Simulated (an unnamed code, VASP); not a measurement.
# Cross-check of CO2 between VASP and the unnamed code, part 2 of 2

Wanted: the spread between two codes on one cell, functional and k mesh. The cell is taken from a series of runs on this material, whose earlier steps may have relaxed, scaled, displaced or heated it; both programs get it as it stands.

VASP 6.6.1 and the unnamed code.

So far: The starting structure; VASP: single point, HSE06.

### Step 3. The unnamed code: single point, HSE06

Level of this step: the unnamed code beside VASP: Kohn-Sham DFT, plane waves, HSE06 (unnamed code).

The unnamed code runs on its PAW soft_1 files.

The same cell, functional and mesh now go to the unnamed code, which takes its cutoff from its data sets.

Input file input.yaml:

```yaml
crystal:
  lattice:
    - [5.4695879136, 0.0, 0.0]
    - [0.0, 5.4695879136, 0.0]
    - [0.0, 0.0, 5.4695879136]
  atoms:
    - { symbol: C, position: [0.0, 0.0, 0.0] }
    - { symbol: C, position: [0.5, 0.0, 0.5] }
    - { symbol: C, position: [0.5, 0.5, 0.0] }
    - { symbol: C, position: [0.0, 0.5, 0.5] }
    - { symbol: O, position: [0.1232437577, 0.1232437577, 0.1232437577] }
    - { symbol: O, position: [0.3767562423, 0.8767562423, 0.6232437577] }
    - { symbol: O, position: [0.6232437577, 0.3767562423, 0.8767562423] }
    - { symbol: O, position: [0.8767562423, 0.6232437577, 0.3767562423] }
    - { symbol: O, position: [0.8767562423, 0.8767562423, 0.8767562423] }
    - { symbol: O, position: [0.6232437577, 0.1232437577, 0.3767562423] }
    - { symbol: O, position: [0.3767562423, 0.6232437577, 0.1232437577] }
    - { symbol: O, position: [0.1232437577, 0.3767562423, 0.6232437577] }
kpoints:
  mp_grid: { grid: [2, 2, 2] }
  band_path:
    path:
      - [0.0, 0.0, 0.0]
      - [0.0, 0.5, 0.0]
      - [0.5, 0.5, 0.0]
      - [0.5, 0.5, 0.5]
      - [0.5, 0.0, 0.0]
    npoints: 1
hamiltonian:
  xc: hse06
  pseudopotentials: { kind: paw, paw: { folder: soft_1 } }
scf:
  occupations: { method: fixed }
  n_extra_bands: 8
output:
  eigenvalues: true
  write_density: true
  write_potential: true
  elf: true
  volumetric_format: npy
```

Launch:

```console
> dft run input.yaml --threads 3 --pin off --max-ram 92160MiB --backend cuda --events-out ev --progress --plain --runs-dir out --devices 1 --max-vram 13GiB
```

Numbers of over 12 decimals in the logs are rounded to 6 here.

The log of the run:

```text
scf.n_extra_bands = 8 over 32 filled bands (N_el = 64.0): the run solves 40 bands
exact exchange: scf.exx.singularity resolves to wigner_seitz, which cuts the screened interaction at the faces of the exchange supercell's Wigner-Seitz cell, so that each pair interacts once, at the shortest of its separations (the periodic images that this leaves out come, for a point-like exchange hole, to about 0.003 eV on a filled level). The cut falls within the interaction's reach, and what an exchange supercel [...]
GPUs: using 1 of 1 available (devices: 1).
Engine: dft, x86_64-unknown-linux-gnu
Pseudopotentials: kind: paw
Pseudopotential: C, paw, valence charge 4, recommended cutoff 420 eV (normal), soft_1/C.paw
Pseudopotential: O, paw, valence charge 6, recommended cutoff 420 eV (normal), soft_1/O.paw
Functional definition: HSE06
  parameter a = 0.25
  parameter omega = 0.11/bohr
  exchange = pbe_x - a*pbe_x_sr(omega) + a*exact_x_sr(omega)
  correlation = pbe_c
davidson cushion auto → on  (no smearing: the cushion is to keep the highest requested band from converging to the state above it; pin scf.eigensolver.cushion to override)
concurrent solve slots: 2 of 3 are kept, ahead of what memory takes: no pass of the eigensolver takes more rounds on 2
device memory: the entry about to start is reckoned to put 1.6 GiB on a device that reports 49.3 GiB free (of which the cap on the GPU budget leaves the run 13.0 GiB)
GPU FFT provider: cuFFT
GPU libraries: cuBLAS 13.8.2, cuFFT 12.4.0, cuSOLVER 12.3.4
Crystal: 12 atoms, lattice volume = 163.630 Å³
Basis set: ecut = 420 eV, 3191 PW (Γ)
Bands: 40, of which v1, the nominal top of the filled ones, is band 32 counted from 1 (31 counted from 0)
Symmetry: 24 space group operations
Space group: Pa-3 (ITA 205), of the structure as read, at distance tolerance 5.5e-5 Å
k-points: 4 of 8
Non-local potential: C, projectors of the file, l = 0: 2, l = 1: 2, l = 2: 1
Non-local potential: O, projectors of the file, l = 0: 2, l = 1: 2, l = 2: 1
PAW form: soft (Blöchl's): semilocal exchange-correlation on the pseudo side does not see the compensation charge
PAW frozen core: C, regenerated for the run's functional, and the local potential with it (the file was generated under x = pbe(κ = 0.804, μ = 0.219515), c = pbe(β = 0.066725))
PAW frozen core: O, regenerated for the run's functional, and the local potential with it (the file was generated under x = pbe(κ = 0.804, μ = 0.219515), c = pbe(β = 0.066725))
PAW one-centre angular grid: C, 110 points (default); XC on 64 Gauss nodes
PAW one-centre angular grid: O, 110 points (default); XC on 96 Gauss nodes
Initial density: superposition of atomic densities (chi_scale 0.1, normalization cell, long waves kept (reshape's long-wave potential 0.02 eV rms))
Initial wavefunctions: pseudopotential atomic-orbital guess
GPU buffer pool allocated for 64000 grid points (all kernels)
GPU transforms: local potential and band sums: pruned to the plane-wave sphere, on 40×40×40
Functional: x = pbe(κ = 0.804, μ = 0.219515), c = pbe(β = 0.066725), warm-up for x = pbe(κ = 0.804, μ = 0.219515) + 0.25 (exact − pbe) at short range (hse, ω = 0.207870 Å⁻¹), c = pbe(β = 0.066725); HSE06 as pw.x's `hse` composes it (authors' and Libxc's form: `xc: wpbeh`)
SCF iter   1: F=—  HF=-5542.886859 eV  |F-HF|=—  |Δ(HF+E_count)|=         —  Δρ=1.00e-1  dr2=1.19e1  ethr=1.00e-1  ⟨swp⟩=3.2  Hψ=547  notcnv=0
preconditioner: auto → none  [insulator: Δε(μ)=7.881 eV  Ē_g=15.970 eV  n_scr=32 (ndim 8)  ℏωp=23.2 eV  f_vac=0.060]
SCF iter   2: F=—  HF=-5539.955546 eV  |F-HF|=—  |Δ(HF+E_count)|=    2.93e0  Δρ=5.03e-2  dr2=2.06e0  ethr=1.87e-2  ⟨swp⟩=3.2  Hψ=466  notcnv=0
SCF iter   3: F=—  HF=-5539.537832 eV  |F-HF|=—  |Δ(HF+E_count)|=   4.18e-1  Δρ=2.00e-2  dr2=3.83e-1  ethr=3.22e-3  ⟨swp⟩=3.0  Hψ=395  notcnv=0
SCF iter   4: F=—  HF=-5539.515540 eV  |F-HF|=—  |Δ(HF+E_count)|=   2.23e-2  Δρ=9.02e-3  dr2=7.38e-2  ethr=5.99e-4  ⟨swp⟩=2.0  Hψ=352  notcnv=0
iter 5 solved again at ethr=7.00e-6 eV; its pass at ethr=1.15e-4 eV (dr2=4.48e-3 eV) is discarded
SCF iter   5: F=-5539.507832 eV  HF=-5539.510216 eV  |F-HF|=2.38e-3  |Δ(HF+E_count)|=   5.32e-3  Δρ=1.90e-3  dr2=4.35e-3  ethr=7.00e-6  ⟨swp⟩=3.0  Hψ=732  notcnv=0
SCF 1 stopped early in 5 iterations: F = -5539.507832 eV  dr2 = 4.35e-3
  greatest PAW one-centre occupation: 0.882 electrons in one spin orbital (limit 2), on the O atom at site 9 (counted from 0), in its partial waves of l = 0
concurrent solve slots: 2 of 3 are kept, ahead of what memory takes: no pass of the eigensolver takes more rounds on 2
device memory: the entry about to start is reckoned to put 2.2 GiB on a device that reports 49.3 GiB free (of which the cap on the GPU budget leaves the run 13.0 GiB)
GPU FFT provider: cuFFT
GPU libraries: cuBLAS 13.8.2, cuFFT 12.4.0, cuSOLVER 12.3.4
Initial density: handed on by an earlier stage of this run
Initial wavefunctions: those handed on with the density
GPU buffer pool allocated for 64000 grid points (all kernels)
GPU transforms: local potential and band sums: pruned to the plane-wave sphere, on 40×40×40
Functional: x = pbe(κ = 0.804, μ = 0.219515) + 0.25 (exact − pbe) at short range (hse, ω = 0.207870 Å⁻¹), c = pbe(β = 0.066725); HSE06 as pw.x's `hse` composes it (authors' and Libxc's form: `xc: wpbeh`)
Exchange kernel: α = 0.2500, screened, ω = 0.2079 Å⁻¹, Wigner–Seitz truncation, v(0) = 945.8984 eV·Å³, q-mesh 2×2×2, nearest image of the exchange supercell L = 10.94 Å, pair-density grid 30×30×30, without the augmentation charges, whose exchange is taken in its separable form by FFT convolution over the k-point mesh (sized by the pseudopotential files, 40×40×40 at the most), smooth part of the exact exchange by density-matrix convolution in up to 834.3 MiB of GPU memory as planned if the GPU has room (build and FFT work areas not counted)
Frozen-core exchange: fock
SCF iter   1: F=—  HF=-5537.054419 eV  |F-HF|=—  |Δ(HF+E_count)|=         —  Δρ=1.28e-2  dr2=2.57e-1  ethr=6.80e-5  ⟨swp⟩=5.2  Hψ=703  notcnv=0
preconditioner: auto → none  [insulator: Δε(μ)=8.670 eV  Ē_g=18.240 eV  n_scr=32 (ndim 8)  ℏωp=23.2 eV  f_vac=0.121]
SCF iter   2: F=—  HF=-5536.975951 eV  |F-HF|=—  |Δ(HF+E_count)|=   7.85e-2  Δρ=1.67e-3  dr2=6.31e-3  ethr=6.80e-5  ⟨swp⟩=4.0  Hψ=526  notcnv=0
SCF iter   3: F=—  HF=-5537.003014 eV  |F-HF|=—  |Δ(HF+E_count)|=   2.71e-2  Δρ=1.55e-3  dr2=3.15e-3  ethr=5.39e-6  ⟨swp⟩=4.0  Hψ=533  notcnv=0
SCF iter   4: F=—  HF=-5537.001897 eV  |F-HF|=—  |Δ(HF+E_count)|=   1.12e-3  Δρ=2.41e-4  dr2=9.98e-5  ethr=4.78e-6  ⟨swp⟩=3.0  Hψ=383  notcnv=0
SCF iter   5: F=—  HF=-5537.002369 eV  |F-HF|=—  |Δ(HF+E_count)|=   4.72e-4  Δρ=1.57e-4  dr2=3.87e-5  ethr=5.82e-8  ⟨swp⟩=4.2  Hψ=604  notcnv=0
SCF iter   6: F=-5537.002356 eV  HF=-5537.002356 eV  |F-HF|=1.21e-7  |Δ(HF+E_count)|=   1.30e-5  Δρ=1.71e-5  dr2=2.60e-6  ethr=5.67e-8  ⟨swp⟩=3.0  Hψ=408  notcnv=0
SCF 2 stopped early in 6 iterations: F = -5537.002356 eV  dr2 = 2.60e-6
  greatest PAW one-centre occupation: 0.885 electrons in one spin orbital (limit 2), on the O atom at site 10 (counted from 0), in its partial waves of l = 0
hybrid outer 1: dexx = +3.164e-2 eV, tail = 6.61e-5 eV
GPU FFT provider: cuFFT
GPU libraries: cuBLAS 13.8.2, cuFFT 12.4.0, cuSOLVER 12.3.4
GPU buffer pool allocated for 64000 grid points (all kernels)
GPU transforms: local potential and band sums: pruned to the plane-wave sphere, on 40×40×40
Exchange kernel: α = 0.2500, screened, ω = 0.2079 Å⁻¹, Wigner–Seitz truncation, v(0) = 945.8984 eV·Å³, q-mesh 2×2×2, nearest image of the exchange supercell L = 10.94 Å, pair-density grid 30×30×30, without the augmentation charges, whose exchange is taken in its separable form by FFT convolution over the k-point mesh (sized by the pseudopotential files, 40×40×40 at the most), smooth part of the exact exchange by density-matrix convolution in up to 834.3 MiB of GPU memory as planned if the GPU has room (build and FFT work areas not counted)
Frozen-core exchange: fock
SCF iter   1: F=—  HF=-5537.002699 eV  |F-HF|=—  |Δ(HF+E_count)|=         —  Δρ=6.22e-5  dr2=2.64e-6  ethr=5.16e-7  ⟨swp⟩=3.5  Hψ=385  notcnv=0
preconditioner: auto → none  [insulator: Δε(μ)=8.636 eV  Ē_g=18.165 eV  n_scr=32 (ndim 8)  ℏωp=23.2 eV  f_vac=0.129]
SCF iter   2: F=—  HF=-5537.002700 eV  |F-HF|=—  |Δ(HF+E_count)|=   8.82e-7  Δρ=2.21e-5  dr2=3.28e-7  ethr=3.51e-9  ⟨swp⟩=4.0  Hψ=587  notcnv=0
SCF iter   3: F=—  HF=-5537.002700 eV  |F-HF|=—  |Δ(HF+E_count)|=   6.78e-7  Δρ=1.68e-5  dr2=1.87e-7  ethr=4.22e-10  ⟨swp⟩=4.8  Hψ=545  notcnv=0
iter 4 solved again at ethr=1.68e-12 eV; its pass at ethr=2.86e-10 eV (dr2=1.08e-9 eV) is discarded
SCF iter   4: F=-5537.002700 eV  HF=-5537.002700 eV  |F-HF|=9.07e-10  |Δ(HF+E_count)|=   9.10e-8  Δρ=1.43e-6  dr2=1.58e-9  ethr=1.68e-12  ⟨swp⟩=3.8  Hψ=920  notcnv=0
SCF 3 converged in 4 iterations: F = -5537.002700 eV  dr2 = 1.58e-9
  greatest PAW one-centre occupation: 0.885 electrons in one spin orbital (limit 2), on the O atom at site 11 (counted from 0), in its partial waves of l = 0
hybrid outer 2: dexx = +9.454e-7 eV, tail = 2.73e-8 eV, Δε = 1.03e-3 eV (about 2.28e-5 eV left of the loop's levels)
device memory: the entry about to start is reckoned to put 0.9 GiB on a device that reports 46.2 GiB free (of which the cap on the GPU budget leaves the run 13.0 GiB)
NSCF: frozen V_eff on 5 k-points
hybrid SCF converged: 2 outer / 10 inner (+5 warm-up), last move |dexx| = 9.45e-7 eV, tail = 2.73e-8 eV
Stability not checked: this state was not tested for a lower state beside it, because the functional holds exact exchange (a hybrid, or Hartree-Fock), whose exchange loop this test does not read (fock_operator; see scf.lower_state_search)
Free energy (F): -5537.002700 eV
Frozen-core exchange: fock
Harris-Foulkes:  -5537.002700 eV  (|F-HF|=9.07e-10)
Internal energy: -5537.002700 eV  (E = F + TS)
E sigma→0 (E₀):  -5537.002700 eV
Fermi energy:    -2.770071 eV
--- Per-component energies (eV) ---
  E_band       = -682.707267
  E_kinetic    = 1685.388131
  E_local      = -4545.723913  (includes V_loc(G=0)·N_el)
  E_nonlocal   = 507.779706
  E_hartree    = 1555.494191
  E_xc         = -598.514478
  E_vxc        = -748.654230  (∫ρ·V_xc dr)
  E_exx        = -187.949794  (= α·E_x^exact, valence–valence)
  E_paw        = -1659.210872  (= ΣΔE_a)
  E_vpaw       = -316.591955  (= ΣTr[D̂ρ^β])
  E_aug_tail   = 0.006096  (compensation charges beyond the density's cutoff)
  E_ewald      = -2293.989617
  E_core_change = -0.282151  (= ΣΔE_core)
  E_smearing   = -0.000000  (= −TS)
  E_closure    = -0.000000  (closes the sum)
  Σ components = -5537.002700   (vs F -5537.002700, Δ=9.09e-13)
--- Band table (eV) ---
  k-point 0: bands = [... 28 lower, -3.0207, -3.0207, -2.7701, -2.7701, 5.8664, 7.1600, 7.1600, 7.1600, ... 4 higher]
  k-point 1: bands = [... 28 lower, -3.1504, -3.1504, -2.8614, -2.8614, 7.0810, 7.0810, 7.3563, 7.3563, ... 4 higher]
  k-point 2: bands = [... 28 lower, -3.1152, -3.1152, -3.1152, -3.1152, 7.0737, 7.0737, 7.0737, 7.0737, ... 4 higher]
  k-point 3: bands = [... 28 lower, -3.1684, -3.1684, -3.1684, -3.1684, 7.0744, 7.0744, 7.0744, 7.0744, ... 4 higher]
```

Elapsed: 10 s, on 1 × NVIDIA H100 80GB HBM3 (shared by up to 6 runs) with 3 threads of AMD EPYC 7R13 (Zen 3), shared host; peak memory 1.1 GiB.

The column dr2 measures how far the density is from self-consistency, as an energy; F and HF (Harris–Foulkes) agree once it is small.

### Step 4. Differences

Known differences besides the potentials themselves: exact exchange at q = 0 is treated differently, which shows on coarse meshes; VASP keeps PBE cores, the unnamed code makes them for the functional; fixed occupations in the unnamed code, narrow Gaussian smearing in VASP; the cutoff is 420 eV in the unnamed code and 520 eV in VASP; VASP takes a coarser grid for exact exchange (PRECFOCK = Fast). Total energies have different zeros and are not compared.

Compared:

```
              quantity  unnamed  VASP  difference
gap on the k mesh (eV)   8.637  8.616      +0.021
```

A gap on the mesh is an upper bound, since the band edges may lie between its points.

### Step 5. Summary of results

* difference in gap on the k mesh (single point, HSE06): 0.021 eV

The difference in gap on the k mesh is 0.021 eV (single point, HSE06), within the 0.08 eV picked in this series as the mark of a large difference. How closely two codes agree says nothing of how well the functional describes the real material.

[Lines on the potential files, build, host, timing and source positions are cut from VASP's logs without a mark.]

[Logs are printed without paths, hosts, clocks, repeated set-up lines and the standing remarks that a program may print on its own settings, such as how far it seeks lower states.]

[Hosts, paths, dates, database ids (printed as entryN), source tags and the programs' standing remarks are cut or masked in the printed files.]

[VASP runs that did not converge can be left out without a line of their own.]
